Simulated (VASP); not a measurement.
# GW-BSE spectrum of GaAs, part 2 of 4

Wanted: the lowest vertical excitons of GaAs and its absorption. The cell is of the wurtzite type, one of the forms listed for this formula. The start is a computed cell from the Materials Project.

VASP 6.6.1, plane waves and PAW; the level of theory is named at each step.

So far. Step 2 (Relaxation): At LDA, with these data sets, the largest force is down to 0.0045 eV/Å.

## Step 3: Ground state

This step: LDA; plane waves and PAW (As_GW, Ga_d_GW) (VASP 6.6.1).

The orbitals come from a self-consistent LDA run with a tight EDIFF and a narrow smearing. KPOINTS_OPT adds the bands along a path, which shows whether the mesh holds the band edges.

The input, INCAR:

```
SYSTEM = GaAs
PREC = Accurate
ENCUT = 430
EDIFF = 1E-08
NELM = 100
ISMEAR = 0
SIGMA = 0.01
LREAL = .FALSE.
ALGO = Normal
GGA = CA
NBANDS = 24
LORBIT = 11
LWAVE = .TRUE.
LCHARG = .FALSE.
KPAR = 8
```

The input, POSCAR:

```
GaAs
1.0
    3.9935904432      0.0000000000      0.0000000000
   -1.9967952216      3.4585507761      0.0000000000
    0.0000000000      0.0000000000      6.5861091900
As Ga
2 2
Direct
    0.6666666667      0.3333333333      0.8740159000
    0.3333333333      0.6666666667      0.3740159000
    0.6666666667      0.3333333333      0.4999841000
    0.3333333333      0.6666666667      0.9999841000
```

The input, KPOINTS:

```
Automatic mesh
0
Gamma
6 6 4
0 0 0
```

The input, KPOINTS_OPT:

```
Line mode
12
Line-mode
Reciprocal
  0.00000000   0.00000000   0.00000000 GAMMA
  0.50000000   0.00000000   0.00000000 M

  0.50000000   0.00000000   0.00000000 M
  0.33333333   0.33333333   0.00000000 K

  0.33333333   0.33333333   0.00000000 K
  0.00000000   0.00000000   0.00000000 GAMMA

  0.00000000   0.00000000   0.00000000 GAMMA
  0.00000000   0.00000000   0.50000000 A

  0.00000000   0.00000000   0.50000000 A
  0.50000000   0.00000000   0.50000000 L

  0.50000000   0.00000000   0.50000000 L
  0.33333333   0.33333333   0.50000000 H

  0.33333333   0.33333333   0.50000000 H
  0.00000000   0.00000000   0.50000000 A

  0.50000000   0.00000000   0.50000000 L
  0.50000000   0.00000000   0.00000000 M

  0.33333333   0.33333333   0.00000000 K
  0.33333333   0.33333333   0.50000000 H
```

The projector-augmented-wave data sets are As_GW and Ga_d_GW (LDA family, release 64).

Launch:

```console
mpirun -np 8 vasp_std
```

Log:

```text
[banner, memory and clock lines left out]
running    8 mpi-ranks, on    1 nodes
 distrk:  each k-point on    1 cores,    8 groups
 distr:  one band on    1 cores,    1 groups

 POSCAR found type information on POSCAR AsGa
 POSCAR found :  2 types and       4 ions
 [... a notice as in an earlier step ...]

 LDA part: xc-table for (Slater(with rela. corr.)+CA(PZ))
 , standard interpolation
 POSCAR, INCAR and KPOINTS ok, starting setup
 FFT: planning ... GRIDC
 FFT: planning ... GRID_SOFT
 FFT: planning ... GRID
 WAVECAR not read
 entering main loop
       N       E                     dE             d eps       ncg     rms          rms(c)
DAV:   1     0.318410974419E+03    0.31841E+03   -0.16524E+04  1008   0.163E+03
DAV:   2     0.707573643708E+01   -0.31134E+03   -0.30516E+03  1184   0.425E+02
DAV:   3    -0.183664791326E+02   -0.25442E+02   -0.25315E+02  1320   0.149E+02
DAV:   4    -0.196458257538E+02   -0.12793E+01   -0.12787E+01  1504   0.325E+01
DAV:   5    -0.196672088349E+02   -0.21383E-01   -0.21381E-01  1424   0.371E+00    0.584E+00
DAV:   6    -0.192870310101E+02    0.38018E+00   -0.70705E-01  1480   0.148E+01    0.330E+00
DAV:   7    -0.192040283286E+02    0.83003E-01   -0.25050E-01  1408   0.317E+00    0.926E-01
DAV:   8    -0.191984136848E+02    0.56146E-02   -0.12338E-02  1440   0.912E-01    0.140E-01
DAV:   9    -0.191982321280E+02    0.18156E-03   -0.23557E-03  1312   0.429E-01    0.371E-02
DAV:  10    -0.191982765384E+02   -0.44410E-04   -0.14612E-04  1288   0.746E-02    0.887E-03
DAV:  11    -0.191982791610E+02   -0.26226E-05   -0.88945E-06  1416   0.242E-02    0.312E-03
DAV:  12    -0.191982795857E+02   -0.42468E-06   -0.17423E-06  1696   0.981E-03    0.132E-03
DAV:  13    -0.191982794786E+02    0.10704E-06   -0.36612E-07  1496   0.582E-03    0.233E-04
DAV:  14    -0.191982794804E+02   -0.17244E-08   -0.37969E-08   984   0.107E-03
   1 F= -.19198279E+02 E0= -.19198279E+02  d E =-.223268E-49
 Start KPOINTS_OPT (optional k-point list driver)
k-point batch [1-21\108]
       N       E                     dE             ncg
DAV:   1     0.168282917135E+04   -0.14618E+05     1008
DAV:   2    -0.470859365114E+04   -0.63914E+04     1168
DAV:   3    -0.523375927912E+04   -0.52517E+03     1344
DAV:   4    -0.525914771636E+04   -0.25388E+02     1480
DAV:   5    -0.525966415493E+04   -0.51644E+00     1480
DAV:   6    -0.525968309282E+04   -0.18938E-01     1392
DAV:   7    -0.525968370996E+04   -0.61714E-03     1512
DAV:   8    -0.525968373096E+04   -0.20996E-04     1416
DAV:   9    -0.525968373165E+04   -0.69054E-06     1496
DAV:  10    -0.525968373167E+04   -0.21407E-07      976
DAV:  11    -0.525968373167E+04   -0.54570E-09      968
[...]
k-point batch [106-108\108]
       N       E                     dE             ncg
DAV:   1     0.193125167398E+05   -0.32353E+04      144
DAV:   2     0.183950468427E+05   -0.91747E+03      168
DAV:   3     0.183178085806E+05   -0.77238E+02      192
DAV:   4     0.183138040580E+05   -0.40045E+01      232
DAV:   5     0.183137491468E+05   -0.54911E-01      232
DAV:   6     0.183137482056E+05   -0.94121E-03      192
DAV:   7     0.183137481282E+05   -0.77414E-04      224
DAV:   8     0.183137481263E+05   -0.18377E-05      176
DAV:   9     0.183137481262E+05   -0.16954E-06      248
DAV:  10     0.183137481262E+05   -0.96770E-09      128
 writing wavefunctions
```

Run time: 32 s. Hardware: 8 MPI ranks of Intel Xeon Platinum 8375C at 2.90GHz (Ice Lake), shared host; peak memory 1.6 GiB; 4 min of CPU time.

OUTCAR, selected parts (step 3):

```text
 Found     21 irreducible k-points:

   k-points           NKPTS =     21   k-points in BZ     NKDIM =     21   number of bands    NBANDS=     24

   ENCUT  =  430.0 eV  31.60 Ry    5.62 a.u.   6.75  6.75 11.14*2*pi/ulx,y,z

   NELECT =      36.0000    total number of electrons

 E-fermi :   3.8432

 k-point     1 :       0.0000    0.0000    0.0000
  band No.  band energies     occupation
    ...
     14       2.4888      2.00000
     15       2.4888      2.00000
     16       3.5510      2.00000
     17       3.7408      2.00000
     18       3.7408      2.00000
     19       4.0205      0.00000
     20       4.3071      0.00000
     21       7.1578      0.00000
     22       7.1578      0.00000
     23       7.5184      0.00000
    ...

 k-point     2 :       0.1667   -0.0000    0.0000
  band No.  band energies     occupation
    ...
     14       0.6782      2.00000
     15       1.3642      2.00000
     16       1.9917      2.00000
     17       3.1660      2.00000
     18       3.3777      2.00000
     19       5.4165      0.00000
     20       5.6930      0.00000
     21       7.2768      0.00000
     22       7.7404      0.00000
     23       7.8994      0.00000
    ...

  Total       -1.2556291     -1.2556291     -1.4032823      0.0000000      0.0000000     -0.0000000
  in kB      -22.1149182    -22.1149182    -24.7154786      0.0000000      0.0000000     -0.0000000
  external PRESSURE =     -22.9817717 kB  Pullay stress =       0.0000000 kB

  energy-cutoff  :      430.00
  volume of cell :       90.97
      direct lattice vectors                 reciprocal lattice vectors
     3.993590443  0.000000000  0.000000000     0.250401240  0.144569223  0.000000000
    -1.996795222  3.458550776  0.000000000     0.000000000  0.289138447  0.000000000
     0.000000000  0.000000000  6.586109190     0.000000000  0.000000000  0.151834713

 POSITION                                       TOTAL-FORCE (eV/Angst)
 -----------------------------------------------------------------------------------
      1.99680      1.15285      5.75636         0.000000      0.000000     -0.001672
     -0.00000      2.30570      2.46331        -0.000000      0.000000     -0.001672
      1.99680      1.15285      3.29295         0.000000      0.000000      0.001672
     -0.00000      2.30570      6.58600        -0.000000     -0.000000      0.001672
 -----------------------------------------------------------------------------------
    total drift:                                0.000000      0.000000      0.000703

  FREE ENERGIE OF THE ION-ELECTRON SYSTEM (eV)
  ---------------------------------------------------
  free  energy   TOTEN  =       -19.1982794804 eV

  energy  without entropy=      -19.1982794804  energy(sigma->0) =      -19.19827948

 total charge
# of ion       s       p       d       tot
------------------------------------------
    1        1.202   1.569   0.030   2.802
    2        1.202   1.569   0.030   2.802
    3        0.886   0.799   9.944  11.629
    4        0.886   0.799   9.944  11.629
--------------------------------------------------
tot          4.176   4.737  19.949  28.862

[... 5 parts as in an earlier step ...]

[... 6 further parts left out ...]
```

Numbers from this step:

- free energy (TOTEN): -19.20 eV
- Fermi energy: 3.843 eV
- pressure: -2.298 GPa
- least gap on mesh and path: 0.2797 eV
- least direct gap on mesh and path: 0.2797 eV

The highest empty bands on the path are converged less tightly, to about 0.1 eV. Electronic bands along the path, in eV, zero at the valence-band top; v1 is the highest filled band, c1 the lowest empty one:

```tsv
point	v4	v3	v2	v1	c1	c2	c3	c4
Γ	-1.25	-0.19	0.00	0.00	0.28	0.57	3.42	3.42
0.45 of the way	-3.26	-2.03	-0.92	-0.60	1.66	2.16	4.00	4.21
M	-4.15	-2.73	-2.45	-1.23	1.20	2.17	3.69	4.49
0.45 of the way	-4.15	-3.35	-2.55	-2.09	2.62	2.78	3.35	5.12
K	-4.57	-3.09	-3.09	-2.85	2.10	4.62	4.62	6.16
0.45 of the way	-4.05	-3.08	-1.51	-1.39	2.87	2.98	3.68	3.82
Γ	-1.25	-0.19	0.00	0.00	0.28	0.57	3.42	3.42
0.55 of the way	-1.08	-1.08	-0.28	-0.28	0.80	1.65	3.70	3.70
A	-0.71	-0.71	-0.71	-0.71	1.30	1.30	4.24	4.24
0.55 of the way	-2.48	-2.48	-1.62	-1.62	1.85	1.85	3.89	3.89
L	-2.23	-2.23	-2.10	-2.10	1.15	1.15	2.83	2.83
0.45 of the way	-3.13	-3.13	-1.90	-1.90	1.73	1.73	3.67	3.67
H	-3.88	-3.88	-1.76	-1.76	1.94	1.94	4.61	4.61
0.55 of the way	-2.37	-2.37	-1.99	-1.99	2.80	2.80	3.75	3.75
A	-0.71	-0.71	-0.71	-0.71	1.30	1.30	4.24	4.24
jump to L	-2.23	-2.23	-2.10	-2.10	1.15	1.15	2.83	2.83
0.45 of the way	-3.40	-2.53	-1.93	-1.58	1.11	1.36	3.49	3.85
M	-4.15	-2.73	-2.45	-1.23	1.20	2.17	3.69	4.49
jump to K	-4.57	-3.09	-3.09	-2.85	2.10	4.62	4.62	6.16
0.45 of the way	-4.42	-3.16	-2.57	-2.57	2.73	3.32	3.32	6.02
H	-3.88	-3.88	-1.76	-1.76	1.94	1.94	4.61	4.61
```

Of the projections kept (As, Ga), the largest for each band there; the rest of the weight can lie on other orbitals:

```tsv
point	v4	v3	v2	v1	c1	c2	c3	c4
Γ	As 0.65	As 0.73	As 0.76	As 0.76	Ga 0.52	Ga 0.62	Ga 0.83	Ga 0.83
M	As 0.56	As 0.61	As 0.60	As 0.66	Ga 0.63	Ga 0.55	As 0.68	Ga 0.67
K	As 0.58	As 0.59	As 0.59	As 0.62	Ga 0.64	As 0.62	As 0.62	Ga 0.77
Γ	As 0.65	As 0.73	As 0.76	As 0.76	Ga 0.52	Ga 0.62	Ga 0.83	Ga 0.83
A	As 0.68	As 0.68	As 0.68	As 0.68	Ga 0.60	Ga 0.60	Ga 0.71	Ga 0.71
L	As 0.61	As 0.61	As 0.62	As 0.62	Ga 0.60	Ga 0.60	Ga 0.64	Ga 0.64
```

The electronic bands as a text plot (rows in eV, shown from -7.0 to 2.8 only):

```
    2.6 |          +      +                        ++++       ++
    2.2 |   +++++++ ++++   +         ++          ++         ++
    1.8 |  ++               +    +  +  +    +++++          +    +
    1.4 | ++ +++++              + ++    ++ +           ++++++
    1.0 |+                   + + ++       +              ++
    0.6 |+                    +++
    0.2 |                     +
   -0.2 |***                ******
   -0.6 |* ***             *** *  **                   **
   -1.1 | * *****         *   **** ***                **    *
   -1.5 |***     *       *   *      * **             *    **
   -1.9 | *** *   *     *   *   *       ** *******  * *  **     *
   -2.3 |    * *** *   *   **        ** ****      ****   * **  *
   -2.7 |  *  **********  *      *     *          **     **** *
   -3.1 |   *     *  *   * **               *                **
   -3.5 |          ** ***  *                 *   *        *    *
   -3.9 |   **          ***       *           ***          *    *
   -4.3 |    ******** ** *         **                  **   * **
   -4.7 |            *            *  *               **      *
   -5.1 |     *         *             *             *
   -5.5 |      *                 *     *           *
   -6.0 |       ***** **        *                 *        **
   -6.4 |            **                 **                *  **
   -6.8 |************  *********          ********       ****  **
         Γ      M    K        Γ   A       L    H       A|L M|K  H
```

The cell has a gap of 0.280 eV on mesh and path and a pressure of -2.3 GPa, which holds the misfit of the given cell and coordinates with this functional, and any error of cutoff, mesh and data sets. Spin-orbit coupling is left out, which can shift or reorder these edges.

## Step 4: Empty bands

The next step needs empty bands that the ground-state run didn't converge, so the Hamiltonian is diagonalised exactly for NBANDS bands, in a single step. LOPTICS writes the k-derivatives of the orbitals (WAVEDER), which give the long-wavelength limit of the screening.

The input, INCAR:

```
SYSTEM = GaAs
PREC = Accurate
ENCUT = 430
ISMEAR = 0
SIGMA = 0.01
LREAL = .FALSE.
GGA = CA
NBANDS = 208
ALGO = Exact
NELM = 1
LWAVE = .TRUE.
LCHARG = .FALSE.
LOPTICS = .TRUE.
NEDOS = 1000
CSHIFT = 0.1
```

POSCAR is that of step 3.

KPOINTS is that of step 3.

Launch:

```console
mpirun -np 8 vasp_std
```

Log:

```text
[banner, memory and clock lines left out]
running    8 mpi-ranks, on    1 nodes
 distrk:  each k-point on    8 cores,    1 groups
 distr:  one band on    1 cores,    8 groups

 POSCAR found type information on POSCAR AsGa
 POSCAR found :  2 types and       4 ions
 [... a notice as in an earlier step ...]

 LDA part: xc-table for (Slater(with rela. corr.)+CA(PZ))
 , standard interpolation
 found WAVECAR, reading the header
  number of bands has changed, file:    24 present:   208
  trying to continue reading WAVECAR, but it might fail
 POSCAR, INCAR and KPOINTS ok, starting setup
 FFT: planning ... GRIDC
 FFT: planning ... GRID_SOFT
 FFT: planning ... GRID
 reading WAVECAR
 random initialization beyond band           24
 the WAVECAR file was read successfully
 initial charge from wavefunction
 entering main loop
       N       E                     dE             d eps       ncg     rms          rms(c)
DIA:   1    -0.191982794811E+02   -0.19198E+02    0.00000E+00     0   0.000E+00
   1 F= -.19198279E+02 E0= -.19198279E+02  d E =-.606274E-49
 writing wavefunctions
 optical routines
 imaginary and real dielectric function
 recalculating local potential from charge density
 direction            1
 direction            2
 direction            3
```

Run time: 58 s. Hardware: 8 MPI ranks; peak memory 3 GiB; 7.3 min of CPU time.

OUTCAR, selected parts (step 4):

```text
 Found     21 irreducible k-points:

   k-points           NKPTS =     21   k-points in BZ     NKDIM =     21   number of bands    NBANDS=    208

   NELECT =      36.0000    total number of electrons

 E-fermi :   3.8427

 k-point     2 :       0.1667   -0.0000    0.0000
  band No.  band energies     occupation
    ...
     14       0.6782      2.00000
     15       1.3642      2.00000
     16       1.9917      2.00000
     17       3.1660      2.00000
     18       3.3777      2.00000
     19       5.4165      0.00000
     20       5.6930      0.00000
     21       7.2768      0.00000
     22       7.7404      0.00000
     23       7.8993      0.00000
    ...

 k-point     3 :       0.3333   -0.0000    0.0000
  band No.  band energies     occupation
    ...
     14      -0.9800      2.00000
     15      -0.5281      2.00000
     16       1.2878      2.00000
     17       2.0829      2.00000
     18       2.7687      2.00000
     19       5.1547      0.00000
     20       5.9949      0.00000
     21       7.6209      0.00000
     22       8.2423      0.00000
     23       8.3750      0.00000
    ...

  Total       -1.2522974     -1.2522974     -1.3997776      0.0000000      0.0000000      0.0000000
  in kB      -22.0562396    -22.0562396    -24.6537510      0.0000000      0.0000000      0.0000000
  external PRESSURE =     -22.9220767 kB  Pullay stress =       0.0000000 kB

 POSITION                                       TOTAL-FORCE (eV/Angst)
 -----------------------------------------------------------------------------------
      1.99680      1.15285      5.75636        -0.000000     -0.000000     -0.001673
     -0.00000      2.30570      2.46331         0.000000     -0.000000     -0.001673
      1.99680      1.15285      3.29295        -0.000000      0.000000      0.001673
     -0.00000      2.30570      6.58600         0.000000     -0.000000      0.001673
 -----------------------------------------------------------------------------------
    total drift:                                0.000000      0.000000      0.000687

  FREE ENERGIE OF THE ION-ELECTRON SYSTEM (eV)
  ---------------------------------------------------
  free  energy   TOTEN  =       -19.1982794811 eV

  energy  without entropy=      -19.1982794811  energy(sigma->0) =      -19.19827948

 plasma frequency squared (from intraband transitions) (eV^2)
  --------------------------------------------------------------------------------------
       0.000       0.000       0.000
      -0.000       0.000      -0.000
      -0.000       0.000       0.000

[... 12 parts as in an earlier step ...]

[... 1 further part left out ...]
```

The gap is read on the k-mesh alone, so it is an upper bound where the band edges lie off the mesh.

Numbers from this step:

```yaml
gap_on_the_k_mesh: 0.2797 eV
least_direct_gap_on_the_k_mesh: 0.2797 eV
```

WAVECAR now holds 208 bands for 36 electrons. Its independent-particle dielectric tensor has xx, yy, zz = 157.1, 157.1, 50.7 on this mesh, which isn't tested for convergence in mesh or bands and lacks local fields. A value this large is set by the few k points at the smallest gap, and it enters the screening of any GW step.

[end of part 2 of 4]

[Lines on the potential files, build, host, timing and source positions are cut from VASP's logs without a mark.]

[Logs are printed without paths, hosts, clocks, repeated set-up lines and the standing remarks that a program may print on its own settings, such as how far it seeks lower states.]

[Hosts, paths, dates, database ids (printed as entryN), source tags and the programs' standing remarks are cut or masked in the printed files.]

[Pressures printed for these runs are not shown converged in the cutoff: they can be off by several GPa and have the wrong sign.]

[In band tables of VASP the shares of atoms and orbitals are scaled to a sum of 1 inside the atoms' spheres.]
